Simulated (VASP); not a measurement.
# Ba2ClF3 (P-3m1) in VASP: notebook

One crystal, Ba2ClF3, is run at these levels: PBEsol+D4; tasks: single point.

Everything below comes from runs of VASP 6.6.1. Logs are shortened: lines on timing, memory, paths and dates and some standing lists are left out, and cuts for length are marked.

## 1. Starting point

Symmetry: P-3m1, No. 164, trigonal system. Conventional cell: a = 4.421 Å, b = 4.421 Å, c = 7.374 Å, α = 90.00°, β = 90.00°, γ = 120.00°. Around Ba (site symmetry 3m) lie 4 F at 2.57 to 2.70 Å. Around Cl (site symmetry -3m) lie 6 Ba at 3.37 Å and 8 F at 3.56 to 3.69 Å. F (site symmetry -3m) has 6 F at 2.83 Å and 6 Ba at 2.95 Å as nearest neighbours. F (site symmetry 3m) has 4 Ba at 2.57 to 2.70 Å and 3 F at 2.83 Å as nearest neighbours.

The cell comes from a database or a generator and needn't be the stable form of this composition.

## 2. Single point, PBEsol+D4

Contents of INCAR:

```
PREC     = Accurate       # precision mode
ENCUT    = 520            # plane-wave cutoff, eV
EDIFF    = 1E-6           # SCF threshold, eV
ISMEAR   = 0              # smearing method
SIGMA    = 0.01           # smearing width, eV
LREAL    = False          # projectors in reciprocal space
LASPH    = True           # aspherical terms in the spheres
NELM     = 80             # most SCF steps
ALGO     = Normal         # electronic algorithm
ISIF     = 2              # what is computed and relaxed
LWAVE    = False          # write WAVECAR
LCHARG   = False          # write CHGCAR
GGA      = PS             # functional
IVDW     = 13             # dispersion correction
NBANDS   = 33             # bands
```

Contents of KPOINTS:

```
Automatic mesh
0
Gamma
  6 6 4
```

Contents of POSCAR:

```
Ba2ClF3
1.0
    4.4214137449      0.0000000000      0.0000000000
   -2.2107068724      3.8290587691      0.0000000000
    0.0000000000      0.0000000000      7.3736039098
Ba Cl F
2 1 3
Direct
    0.6666666667      0.3333333333      0.2012400000
    0.3333333333      0.6666666667      0.7987600000
    0.0000000000      0.0000000000      0.5000000000
    0.0000000000      0.0000000000      0.0000000000
    0.6666666667      0.3333333333      0.8357300000
    0.3333333333      0.6666666667      0.1642700000
```

Potentials or basis: VASP PAW PBE potentials, release 64 (Ba_sv, Cl, F).

Started as:

```console
cat potpaw_PBE.64/Ba_sv/POTCAR potpaw_PBE.64/Cl/POTCAR potpaw_PBE.64/F/POTCAR > POTCAR
mpirun -np 1 vasp_std > vasp.out
```

OUTCAR:

```text
PREC = Accurate
   ENCUT = 520
   EDIFF = 1E-6
   ISMEAR = 0
   LREAL = False
   LASPH = True
   NELM = 80
   ISIF = 2
   GGA = PS
   IVDW = 13

 ion  position               nearest neighbor table
   1  0.667  0.333  0.201-   6 2.57   6 2.57   6 2.57   5 2.70   4 2.95   4 2.95   4 2.95   3 3.37
                             3 3.37   3 3.37   2 3.91   2 3.91   2 3.91
   2  0.333  0.667  0.799-   5 2.57   5 2.57   5 2.57   6 2.70   4 2.95   4 2.95   4 2.95   3 3.37
                             3 3.37   3 3.37   1 3.91   1 3.91   1 3.91
   3  0.000  0.000  0.500-   1 3.37   2 3.37   1 3.37   2 3.37   1 3.37   2 3.37
   4  0.000  0.000  0.000-   1 2.95   2 2.95   1 2.95   2 2.95   1 2.95   2 2.95
   5  0.667  0.333  0.836-   2 2.57   2 2.57   2 2.57   1 2.70
   6  0.333  0.667  0.164-   1 2.57   1 2.57   1 2.57   2 2.70

  LATTYP: Found a hexagonal cell.
 ALAT       =     4.4214137449
 C/A-ratio  =     1.6677027610

  Lattice vectors:

 A1 = (   4.4214137449,   0.0000000000,   0.0000000000)
 A2 = (  -2.2107068724,   3.8290587691,   0.0000000000)
 A3 = (   0.0000000000,   0.0000000000,   7.3736039098)

Analysis of symmetry for initial positions (statically):
=====================================================================
 Subroutine PRICEL returns:
 Original cell was already a primitive cell.

 Routine SETGRP: Setting up the symmetry group for a
 hexagonal supercell.

 Subroutine GETGRP returns: Found 12 space group operations
 (whereof 12 operations were pure point group operations)
 out of a pool of 24 trial point group operations.

The static configuration has the point symmetry D_3d.

Analysis of symmetry for dynamics (positions and initial velocities):
=====================================================================
 Subroutine PRICEL returns:
 Original cell was already a primitive cell.

 Routine SETGRP: Setting up the symmetry group for a
 hexagonal supercell.

 Subroutine GETGRP returns: Found 12 space group operations
 (whereof 12 operations were pure point group operations)
 out of a pool of 24 trial point group operations.

The dynamic configuration has the point symmetry D_3d.

 Subroutine INISYM returns: Found 12 space group operations
 (whereof 12 operations are pure point group operations),
 and found     1 'primitive' translations

----------------------------------------------------------------------------------------

                                     Primitive cell

  volume of cell :     124.8340

  direct lattice vectors                    reciprocal lattice vectors
     4.421413745  0.000000000  0.000000000     0.226172002  0.130580393  0.000000000
    -2.210706872  3.829058769  0.000000000     0.000000000  0.261160787  0.000000000
     0.000000000  0.000000000  7.373603910     0.000000000  0.000000000  0.135618893

  length of vectors
     4.421413745  4.421415603  7.373603910     0.261160896  0.261160787  0.135618893

  position of ions in fractional coordinates (direct lattice)
     0.666666667  0.333333333  0.201240000
     0.333333333  0.666666667  0.798760000
     0.000000000  0.000000000  0.500000000
     0.000000000  0.000000000  0.000000000
     0.666666667  0.333333333  0.835730000
     0.333333333  0.666666667  0.164270000

  ion indices of the primitive-cell ions
   primitive index   ion index
                 1           1
                 2           2
                 3           3
                 4           4
                 5           5
                 6           6

----------------------------------------------------------------------------------------

 KPOINTS: Automatic mesh

Automatic generation of k-mesh.
 Grid dimensions read from file:
 generate k-points for:    6    6    4

 Generating k-lattice:

  Cartesian coordinates                     Fractional coordinates (reciprocal lattice)
     0.037695334  0.021763399  0.000000000     0.166666667  0.000000000  0.000000000
     0.000000000  0.043526798  0.000000000     0.000000000  0.166666667  0.000000000
     0.000000000  0.000000000  0.033904723     0.000000000  0.000000000  0.250000000

  Length of vectors
     0.043526816  0.043526798  0.033904723

  Shift w.r.t. Gamma in fractional coordinates (k-lattice)
     0.000000000  0.000000000  0.000000000

 Subroutine IBZKPT returns following result:
 ===========================================

 Found     24 irreducible k-points:

 Following reciprocal coordinates:
            Coordinates               Weight
  0.000000  0.000000  0.000000      1.000000
  0.166667  0.000000  0.000000      6.000000
  0.333333  0.000000  0.000000      6.000000
  0.500000 -0.000000  0.000000      3.000000
  0.166667  0.166667  0.000000      6.000000
  0.333333  0.166667  0.000000     12.000000
[... 16 lines left out ...]
  0.333333  0.166667  0.500000     12.000000
  0.333333  0.333333  0.500000      2.000000
   k-points           NKPTS =     24   k-points in BZ     NKDIM =     24   number of bands    NBANDS=     33
   number of dos      NEDOS =    301   number of ions     NIONS =      6
   total plane-waves  NPLWV =  72576
   dimension x,y,z NGX =    36 NGY =   36 NGZ =   56
   dimension x,y,z NGXF=    72 NGYF=   72 NGZF=  112
   ions per type =               2   1   3
   NGX,Y,Z   is equivalent  to a cutoff of  13.54, 13.54, 12.63 a.u.
   NGXF,Y,Z  is equivalent  to a cutoff of  27.07, 27.07, 25.25 a.u.
 SYSTEM =  unknown system
   PREC   = accura    normal or accurate (medium, high low for compatibility)
   ISTART =      0    job   : 0-new  1-cont  2-samecut
   ICHARG =      2    charge: 1-file 2-atom 10-const
   ISPIN  =      1    spin polarized calculation?
   LNONCOLLINEAR =      F non collinear calculations
   LSORBIT =      F    spin-orbit coupling
   LASPH  =      T    aspherical Exc in radial PAW
   ENCUT  =  520.0 eV  38.22 Ry    6.18 a.u.   8.22  8.22 13.71*2*pi/ulx,y,z
   NELM   =     80;   NELMIN=  2; NELMDL= -5     # of ELM steps
   EDIFF  = 0.1E-05   stopping-criterion for ELM
   LREAL  =      F    real-space projection
   EDIFFG = 0.1E-04   stopping-criterion for IOM
   NSW    =      0    number of steps for IOM
   IBRION =     -1    ionic relax: 0-MD 1-quasi-New 2-CG
   NFREE  =      0    steps in history (QN), initial steepest desc. (CG)
   ISIF   =      2    stress and relaxation
   ISYM   =      2    0-nonsym 1-usesym 2-fastsym
   POTIM  = 0.5000    time-step for ionic-motion
   TEBEG  =    0.0;   TEEND  =   0.0 temperature during run
   PSTRESS=    0.0 pullay stress
   NELECT =      48.0000    total number of electrons
   NUPDOWN=      -1.0000    fix difference up-down
   EMIN   =  10.00;   EMAX   =-10.00  energy-range for DOS
   EFERMI =   0.00;   METHOD = LEGACY
   ISMEAR =     0;   SIGMA  =   0.01  broadening in eV -4-tet -1-fermi 0-gaus
   EFERMI_NEDOS =   21; number of points for ismear=-14 and -15
   IALGO  =     38    algorithm
   IMIX   =      4    mixing-type and parameters
     AMIX     =   0.40;   BMIX     =  1.00
     AMIX_MAG =   1.60;   BMIX_MAG =  1.00
  volume/ion in A,a.u.               =      20.81       140.40
  Fermi-wavevector in a.u.,A,eV,Ry     =   1.190449  2.249623 19.281763  1.417170
  Thomas-Fermi vector in A             =   2.326534
   LORBIT       =      0    0 simple, 1 ext, 2 COOP (PROOUT), +10 PAW based schemes
   GGA     = PS    functional components
   LHFCALC =     F    Hartree Fock is set to
   AEXX    =    0.0000 exact exchange contribution
   IVDW    =    13    specifies the selected vdW correction
   LEPSILON=     F    determine dielectric tensor
   LRPA    =     F    only Hartree local field effects (RPA)
 non-spin polarized calculation
 Gauss-broadening in eV      SIGMA  =   0.01
  energy-cutoff  :      520.00
  volume of cell :      124.83
 maximum number of plane-waves:      3386
 NGX is ok and might be reduce to    36
   NGX = 17   NGY = 17   NGZ = 27

 number of electron      48.0000005 magnetization

 Free energy of the ion-electron system (eV)
  ---------------------------------------------------
  ext. energy  EPLUGINS =         0.00000000
  ---------------------------------------------------
  free energy    TOTEN  =       -33.20331376 eV

  energy without entropy =      -33.20331376  energy(sigma->0) =      -33.20331376

 E-fermi :  -0.6825     XC(G=0):  -9.3239

 val. band max:       -0.7395203615   @ k =   0.0000   0.0000   0.0000
 cond. band min:       5.0004380448   @ k =   0.0000   0.0000   0.0000
 fundamental gap:      5.7399584062
 Fermi energy:        -0.6824899817

 k-point     1 :       0.0000    0.0000    0.0000
  band No.  band energies     occupation
      1     -24.8362      2.00000
      2     -24.5965      2.00000
      3     -20.6931      2.00000
      4     -20.5801      2.00000
      5     -19.5953      2.00000
      6     -13.0359      2.00000
[... 25 lines left out ...]
     32       8.8397      0.00000
     33       8.8397      0.00000

 k-point     2 :       0.1667    0.0000    0.0000
  band No.  band energies     occupation
      1     -24.7878      2.00000
      2     -24.5744      2.00000
      3     -20.7497      2.00000
      4     -20.6459      2.00000
      5     -19.6097      2.00000
      6     -13.0132      2.00000
[... 25 lines left out ...]
     32       8.6188      0.00000
     33       8.9826      0.00000

 k-point     3 :       0.3333    0.0000    0.0000
  band No.  band energies     occupation
      1     -24.6780      2.00000
      2     -24.5374      2.00000
      3     -20.8611      2.00000
      4     -20.7821      2.00000
      5     -19.6426      2.00000
      6     -12.9646      2.00000
[... 25 lines left out ...]
     32       8.4446      0.00000
     33       9.2364      0.00000

 k-point     4 :       0.5000   -0.0000    0.0000
  band No.  band energies     occupation
      1     -24.6077      2.00000
      2     -24.5313      2.00000
      3     -20.9153      2.00000
      4     -20.8536      2.00000
      5     -19.6607      2.00000
      6     -12.9384      2.00000
[... 25 lines left out ...]
     32       8.6267      0.00000
     33       9.4377      0.00000

 k-point     5 :       0.1667    0.1667    0.0000
  band No.  band energies     occupation
      1     -24.7080      2.00000
      2     -24.5450      2.00000
      3     -20.8319      2.00000
      4     -20.7479      2.00000
      5     -19.6355      2.00000
      6     -12.9788      2.00000
[... 604 lines left out ...]
 k-point    22 :       0.1667    0.1667    0.5000
  band No.  band energies     occupation
      1     -24.7043      2.00000
      2     -24.5488      2.00000
      3     -20.8316      2.00000
      4     -20.7488      2.00000
      5     -19.6353      2.00000
      6     -12.9687      2.00000
[... 25 lines left out ...]
     32       8.4341      0.00000
     33       8.4855      0.00000

 k-point    23 :       0.3333    0.1667    0.5000
  band No.  band energies     occupation
      1     -24.6080      2.00000
      2     -24.5311      2.00000
      3     -20.9074      2.00000
      4     -20.8574      2.00000
      5     -19.6661      2.00000
      6     -12.9437      2.00000
[... 25 lines left out ...]
     32       8.7226      0.00000
     33       8.8637      0.00000

 k-point    24 :       0.3333    0.3333    0.5000
  band No.  band energies     occupation
      1     -24.5501      2.00000
      2     -24.5501      2.00000
      3     -20.9112      2.00000
      4     -20.9112      2.00000
      5     -19.6825      2.00000
      6     -12.9396      2.00000
[... 25 lines left out ...]
     32       8.3370      0.00000
     33       8.4867      0.00000

------------------------ aborting loop because EDIFF is reached ----------------------------------------

  DFT-D4 for vdW energy calculation

  Edisp (eV):   -0.51887

  FORCE on cell =-STRESS in cart. coord.  units (eV):
  Direction    XX          YY          ZZ          XY          YZ          ZX
  --------------------------------------------------------------------------------------
  -------------------------------------------------------------------------------------
  Total      -0.62610    -0.62610    -1.09451    -0.00000     0.00000    -0.00000
  in kB      -8.03567    -8.03568   -14.04748    -0.00000     0.00000    -0.00000
  external pressure =      -10.04 kB  Pullay stress =        0.00 kB

 VOLUME and BASIS-vectors are now :
 -----------------------------------------------------------------------------
  energy-cutoff  :      520.00
  volume of cell :      124.83
      direct lattice vectors                 reciprocal lattice vectors
     4.421413745  0.000000000  0.000000000     0.226172002  0.130580393  0.000000000
    -2.210706872  3.829058769  0.000000000     0.000000000  0.261160787  0.000000000
     0.000000000  0.000000000  7.373603910     0.000000000  0.000000000  0.135618893

 POSITION                                       TOTAL-FORCE (eV/Angst)
 -----------------------------------------------------------------------------------
      2.21071      1.27635      1.48386         0.000000     -0.000000      0.069433
     -0.00000      2.55271      5.88974        -0.000000      0.000000     -0.069433
      0.00000      0.00000      3.68680        -0.000000     -0.000000     -0.000000
      0.00000      0.00000      0.00000        -0.000000     -0.000000     -0.000000
      2.21071      1.27635      6.16234         0.000000      0.000000     -0.004203
     -0.00000      2.55271      1.21126        -0.000000      0.000000      0.004203
 -----------------------------------------------------------------------------------
    total drift:                                0.000000     -0.000000      0.000000

  FREE ENERGIE OF THE ION-ELECTRON SYSTEM (eV)
  ---------------------------------------------------
  free  energy   TOTEN  =       -33.7221800936 eV

  energy  without entropy=      -33.7221800936  energy(sigma->0) =      -33.72218009
```

It took 2.2 min on 1 thread of Intel Xeon Platinum 8375C at 2.90GHz (Ice Lake), shared host; peak memory 0.3 GiB.

Results:

```yaml
Free_energy: -33.7222 eV
Pressure: -1.0 GPa
Largest_force: 0.069 eV/Å
Band_gap_on_the_k_mesh: 5.74 eV, direct
Dispersion_energy_per_atom: -0.086 eV
```

Forces on the atoms (eV/Å):
```
Ba   0.000  0.000  0.069
Ba   0.000  0.000 -0.069
Cl   0.000  0.000  0.000
F    0.000  0.000  0.000
F    0.000  0.000 -0.004
F    0.000  0.000  0.004
```

Stress tensor (GPa, compression positive):
```
-0.80  0.00  0.00
 0.00 -0.80  0.00
 0.00  0.00 -1.40
```

Levels at points of the mesh, in eV from the valence-band top:
```tsv
k point	band 21	band 22	band 23	band 24	band 25	band 26	band 27	band 28
(0.00, 0.00, 0.00)	-0.45	-0.01	-0.01	0.00	5.74	7.23	7.23	7.25
(0.50, 0.00, 0.00)	-0.57	-0.35	-0.33	-0.22	6.57	7.16	8.21	8.26
(0.00, 0.00, 0.50)	-0.24	-0.24	-0.16	-0.16	6.47	7.86	8.11	8.11
(0.50, 0.00, 0.50)	-0.50	-0.46	-0.43	-0.34	7.10	7.60	7.73	7.83
```

Caveat: the PAW data sets were made with another functional, which shifts forces and pressure a little; spin-orbit coupling is left out, which moves the levels of the heavy elements.

(Continued in part 2 of 3.)
